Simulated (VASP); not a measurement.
# ScAu3 (Fm-3m) in VASP: single point with LDA

Aim: the single point of ScAu3 with LDA.

Program: VASP 6.6.1. These are calculated values, not measurements. Logs are shortened: lines on timing, memory, paths and dates and some standing lists are left out, and cuts for length are marked.

### Step 1. The cell of the first run

It takes space group Fm-3m (No. 225, cubic). Conventional cell: a = 6.637 Å, b = 6.637 Å, c = 6.637 Å, α = 90.00°, β = 90.00°, γ = 90.00°. Sc (site symmetry m-3m) has 14 Au at 2.87 to 3.32 Å within 3.8 Å. Au (site symmetry -43m) has 4 Sc at 2.87 Å and 10 Au at 2.87 to 3.32 Å within 3.8 Å. Au (site symmetry m-3m) has 8 Au at 2.87 Å and 6 Sc at 3.32 Å within 3.8 Å.

### Step 2. Single point, LDA (strained)

File INCAR:

```
SYSTEM = ScAu3
  PREC = Accurate
  ENCUT = 520
  EDIFF = 1E-6
  ISMEAR = 0
  SIGMA = 0.1
  LREAL = .False.
  LASPH = .True.
  NELM = 100
  ALGO = Normal
  ISIF = 2
  LWAVE = .False.
  LCHARG = .False.
  NBANDS = 30
```

File KPOINTS:

```
regular mesh
0
Gamma
  12 12 12
  0 0 0
```

File POSCAR:

```
ScAu3
1.0
    0.0000000000      3.3184346035      3.3184346035
    3.3184346035      0.0000000000      3.3184346035
    3.3184346035      3.3184346035      0.0000000000
Sc Au
1 3
Direct
    0.0000000000      0.0000000000      0.0000000000
    0.2500000000      0.2500000000      0.2500000000
    0.7500000000      0.7500000000      0.7500000000
    0.5000000000      0.5000000000      0.5000000000
```

Potentials or basis: VASP PAW LDA potentials, release 64 (Sc_sv, Au).

Command:

```console
$ cat potpaw_LDA.64/Sc_sv/POTCAR potpaw_LDA.64/Au/POTCAR > POTCAR
$ mpirun -np 1 vasp_std > vasp.out
```

OUTCAR:

```text
SYSTEM = ScAu3
   PREC = Accurate
   ENCUT = 520
   EDIFF = 1E-6
   ISMEAR = 0
   LREAL = .False.
   LASPH = .True.
   NELM = 100
   ISIF = 2

 ion  position               nearest neighbor table
   1  0.000  0.000  0.000-   3 2.87   3 2.87   3 2.87   2 2.87   3 2.87   2 2.87   2 2.87   2 2.87
                             4 3.32   4 3.32   4 3.32   4 3.32   4 3.32   4 3.32
   2  0.250  0.250  0.250-   1 2.87   1 2.87   1 2.87   1 2.87   4 2.87   4 2.87   4 2.87   4 2.87
                             3 3.32   3 3.32   3 3.32   3 3.32   3 3.32   3 3.32
   3  0.750  0.750  0.750-   4 2.87   4 2.87   4 2.87   1 2.87   4 2.87   1 2.87   1 2.87   1 2.87
                             2 3.32   2 3.32   2 3.32   2 3.32   2 3.32   2 3.32
   4  0.500  0.500  0.500-   2 2.87   2 2.87   2 2.87   2 2.87   3 2.87   3 2.87   3 2.87   3 2.87
                             1 3.32   1 3.32   1 3.32   1 3.32   1 3.32   1 3.32

  LATTYP: Found a face centered cubic cell.
 ALAT       =     6.6368692070

  Lattice vectors:

 A1 = (   0.0000000000,   3.3184346035,   3.3184346035)
 A2 = (   3.3184346035,   0.0000000000,   3.3184346035)
 A3 = (   3.3184346035,   3.3184346035,   0.0000000000)

Analysis of symmetry for initial positions (statically):
=====================================================================
 Subroutine PRICEL returns:
 Original cell was already a primitive cell.

 Routine SETGRP: Setting up the symmetry group for a
 face centered cubic supercell.

 Subroutine GETGRP returns: Found 48 space group operations
 (whereof 48 operations were pure point group operations)
 out of a pool of 48 trial point group operations.

The static configuration has the point symmetry O_h .

Analysis of symmetry for dynamics (positions and initial velocities):
=====================================================================
 Subroutine PRICEL returns:
 Original cell was already a primitive cell.

 Routine SETGRP: Setting up the symmetry group for a
 face centered cubic supercell.

 Subroutine GETGRP returns: Found 48 space group operations
 (whereof 48 operations were pure point group operations)
 out of a pool of 48 trial point group operations.

The dynamic configuration has the point symmetry O_h .

 Subroutine INISYM returns: Found 48 space group operations
 (whereof 48 operations are pure point group operations),
 and found     1 'primitive' translations

----------------------------------------------------------------------------------------

                                     Primitive cell

  volume of cell :      73.0853

  direct lattice vectors                    reciprocal lattice vectors
     0.000000000  3.318434604  3.318434604    -0.150673453  0.150673453  0.150673453
     3.318434604  0.000000000  3.318434604     0.150673453 -0.150673453  0.150673453
     3.318434604  3.318434604  0.000000000     0.150673453  0.150673453 -0.150673453

  length of vectors
     4.692975222  4.692975222  4.692975222     0.260974076  0.260974076  0.260974076

  position of ions in fractional coordinates (direct lattice)
     0.000000000  0.000000000  0.000000000
     0.250000000  0.250000000  0.250000000
     0.750000000  0.750000000  0.750000000
     0.500000000  0.500000000  0.500000000

  ion indices of the primitive-cell ions
   primitive index   ion index
                 1           1
                 2           2
                 3           3
                 4           4

----------------------------------------------------------------------------------------

 KPOINTS: regular mesh

Automatic generation of k-mesh.
 Grid dimensions read from file:
 generate k-points for:   12   12   12

 Generating k-lattice:

  Cartesian coordinates                     Fractional coordinates (reciprocal lattice)
    -0.012556121  0.012556121  0.012556121     0.083333333  0.000000000  0.000000000
     0.012556121 -0.012556121  0.012556121     0.000000000  0.083333333  0.000000000
     0.012556121  0.012556121 -0.012556121     0.000000000  0.000000000  0.083333333

  Length of vectors
     0.021747840  0.021747840  0.021747840

  Shift w.r.t. Gamma in fractional coordinates (k-lattice)
     0.000000000  0.000000000  0.000000000

 Subroutine IBZKPT returns following result:
 ===========================================

 Found     72 irreducible k-points:

 Following reciprocal coordinates:
            Coordinates               Weight
  0.000000  0.000000  0.000000      1.000000
  0.083333  0.000000  0.000000      8.000000
  0.166667  0.000000  0.000000      8.000000
  0.250000  0.000000  0.000000      8.000000
  0.333333  0.000000  0.000000      8.000000
  0.416667  0.000000  0.000000      8.000000
[... 16 lines left out ...]
  0.500000  0.166667  0.000000     24.000000
 -0.416667  0.166667  0.000000     24.000000
 [... further k-points ...]
   k-points           NKPTS =     72   k-points in BZ     NKDIM =     72   number of bands    NBANDS=     30
   number of dos      NEDOS =    301   number of ions     NIONS =      4
   total plane-waves  NPLWV =  46656
   dimension x,y,z NGX =    36 NGY =   36 NGZ =   36
   dimension x,y,z NGXF=    72 NGYF=   72 NGZF=   72
   ions per type =               1   3
   NGX,Y,Z   is equivalent  to a cutoff of  12.75, 12.75, 12.75 a.u.
   NGXF,Y,Z  is equivalent  to a cutoff of  25.51, 25.51, 25.51 a.u.
 SYSTEM =  ScAu3
   PREC   = accura    normal or accurate (medium, high low for compatibility)
   ISTART =      0    job   : 0-new  1-cont  2-samecut
   ICHARG =      2    charge: 1-file 2-atom 10-const
   ISPIN  =      1    spin polarized calculation?
   LNONCOLLINEAR =      F non collinear calculations
   LSORBIT =      F    spin-orbit coupling
   LASPH  =      T    aspherical Exc in radial PAW
   ENCUT  =  520.0 eV  38.22 Ry    6.18 a.u.   8.73  8.73  8.73*2*pi/ulx,y,z
   NELM   =    100;   NELMIN=  2; NELMDL= -5     # of ELM steps
   EDIFF  = 0.1E-05   stopping-criterion for ELM
   LREAL  =      F    real-space projection
   EDIFFG = 0.1E-04   stopping-criterion for IOM
   NSW    =      0    number of steps for IOM
   IBRION =     -1    ionic relax: 0-MD 1-quasi-New 2-CG
   NFREE  =      0    steps in history (QN), initial steepest desc. (CG)
   ISIF   =      2    stress and relaxation
   ISYM   =      2    0-nonsym 1-usesym 2-fastsym
   POTIM  = 0.5000    time-step for ionic-motion
   TEBEG  =    0.0;   TEEND  =   0.0 temperature during run
   PSTRESS=    0.0 pullay stress
   NELECT =      44.0000    total number of electrons
   NUPDOWN=      -1.0000    fix difference up-down
   EMIN   =  10.00;   EMAX   =-10.00  energy-range for DOS
   EFERMI =   0.00;   METHOD = LEGACY
   ISMEAR =     0;   SIGMA  =   0.10  broadening in eV -4-tet -1-fermi 0-gaus
   EFERMI_NEDOS =   21; number of points for ismear=-14 and -15
   IALGO  =     38    algorithm
   IMIX   =      4    mixing-type and parameters
     AMIX     =   0.40;   BMIX     =  1.00
     AMIX_MAG =   1.60;   BMIX_MAG =  1.00
  volume/ion in A,a.u.               =      18.27       123.30
  Fermi-wavevector in a.u.,A,eV,Ry     =   1.382343  2.612249 25.998991  1.910872
  Thomas-Fermi vector in A             =   2.507043
   LORBIT       =      0    0 simple, 1 ext, 2 COOP (PROOUT), +10 PAW based schemes
   GGA     = CA    functional components
   LHFCALC =     F    Hartree Fock is set to
   AEXX    =    0.0000 exact exchange contribution
   IVDW    =     0    specifies the selected vdW correction
   LEPSILON=     F    determine dielectric tensor
   LRPA    =     F    only Hartree local field effects (RPA)
 non-spin polarized calculation
 Gauss-broadening in eV      SIGMA  =   0.10
  energy-cutoff  :      520.00
  volume of cell :       73.09
 maximum number of plane-waves:      1996
   NGX = 17   NGY = 17   NGZ = 17

 number of electron      44.0000000 magnetization

 Free energy of the ion-electron system (eV)
  ---------------------------------------------------
  ext. energy  EPLUGINS =         0.00000000
  ---------------------------------------------------
  free energy    TOTEN  =       -22.44253850 eV

  energy without entropy =      -22.43429004  energy(sigma->0) =      -22.43841427

 E-fermi :   7.8555     XC(G=0): -12.3012

 val. band max:        7.8214100718   @ k =   0.5000   0.3333   0.0000
 cond. band min:       7.8572582927   @ k =  -0.4167   0.3333   0.1667
 fundamental gap:      0.0358482209
 Fermi energy:         7.8555307131

 k-point     1 :       0.0000    0.0000    0.0000
  band No.  band energies     occupation
      1     -41.5679      2.00000
      2     -20.5316      2.00000
      3     -20.5316      2.00000
      4     -20.5316      2.00000
      5      -1.0343      2.00000
      6       1.6288      2.00000
[... 22 lines left out ...]
     29      13.8065      0.00000
     30      13.8065      0.00000

 k-point     2 :       0.0833    0.0000    0.0000
  band No.  band energies     occupation
      1     -41.5678      2.00000
      2     -20.5322      2.00000
      3     -20.5317      2.00000
      4     -20.5317      2.00000
      5      -0.9455      2.00000
      6       1.6700      2.00000
[... 22 lines left out ...]
     29      13.8472      0.00000
     30      14.1990      0.00000

 k-point     3 :       0.1667    0.0000    0.0000
  band No.  band energies     occupation
      1     -41.5677      2.00000
      2     -20.5337      2.00000
      3     -20.5317      2.00000
      4     -20.5317      2.00000
      5      -0.6861      2.00000
      6       1.7898      2.00000
[... 22 lines left out ...]
     29      13.9407      0.00000
     30      13.9407      0.00000

 k-point     4 :       0.2500    0.0000    0.0000
  band No.  band energies     occupation
      1     -41.5675      2.00000
      2     -20.5358      2.00000
      3     -20.5318      2.00000
      4     -20.5318      2.00000
      5      -0.2777      2.00000
      6       1.9759      2.00000
[... 616 lines left out ...]
     29      12.3384      0.00000
     30      14.7782      0.00000

 k-point    23 :       0.5000    0.1667    0.0000
  band No.  band energies     occupation
      1     -41.5671      2.00000
      2     -20.5388      2.00000
      3     -20.5333      2.00000
      4     -20.5320      2.00000
      5       1.0725      2.00000
      6       1.7952      2.00000
[... 22 lines left out ...]
     29      12.2732      0.00000
     30      14.8418      0.00000

 k-point    24 :      -0.4167    0.1667    0.0000
  band No.  band energies     occupation
      1     -41.5671      2.00000
      2     -20.5388      2.00000
      3     -20.5335      2.00000
      4     -20.5320      2.00000
      5       1.1257      2.00000
      6       1.8149      2.00000
[... 22 lines left out ...]
     29      12.1591      0.00000
     30      14.5855      0.00000

 [... further k-points ...]
[... 5 lines left out ...]
  --------------------------------------------------------------------------------------
  -------------------------------------------------------------------------------------
  Total       -3.7091713     -3.7091713     -3.7091713      0.0000000      0.0000000     -0.0000000
  in kB      -81.3125707    -81.3125707    -81.3125707      0.0000000      0.0000000     -0.0000000
  external PRESSURE =     -81.3125707 kB  Pullay stress =       0.0000000 kB

 VOLUME and BASIS-vectors are now :
 -----------------------------------------------------------------------------
  energy-cutoff  :      520.00
  volume of cell :       73.09
      direct lattice vectors                 reciprocal lattice vectors
     0.000000000  3.318434604  3.318434604    -0.150673453  0.150673453  0.150673453
     3.318434604  0.000000000  3.318434604     0.150673453 -0.150673453  0.150673453
     3.318434604  3.318434604  0.000000000     0.150673453  0.150673453 -0.150673453

 POSITION                                       TOTAL-FORCE (eV/Angst)
 -----------------------------------------------------------------------------------
      0.00000      0.00000      0.00000         0.000000      0.000000      0.000000
      1.65922      1.65922      1.65922         0.000000      0.000000     -0.000000
      4.97765      4.97765      4.97765        -0.000000     -0.000000     -0.000000
      3.31843      3.31843      3.31843         0.000000      0.000000      0.000000
 -----------------------------------------------------------------------------------
    total drift:                                0.000000      0.000000      0.000000

  FREE ENERGIE OF THE ION-ELECTRON SYSTEM (eV)
  ---------------------------------------------------
  free  energy   TOTEN  =       -22.4425384983 eV

  energy  without entropy=      -22.4342900406  energy(sigma->0) =      -22.43841427
```

Wall time 2.8 min (1 thread of AMD EPYC 7R43 (Zen 3), shared host); peak memory 0.24 GiB.

What came out:

- Free energy: -22.4425 eV
- Pressure: -8.1 GPa
- Band gap on the k mesh: zero (bands 22 and 23 overlap by 2.48 eV)

Caveat: the cell differs from its parent crystal (strained); the cell stands under tension; spin-orbit coupling is left out, which moves the levels of the heavy elements.

The gap in the log of VASP goes by the Fermi energy; the results here count the filled bands.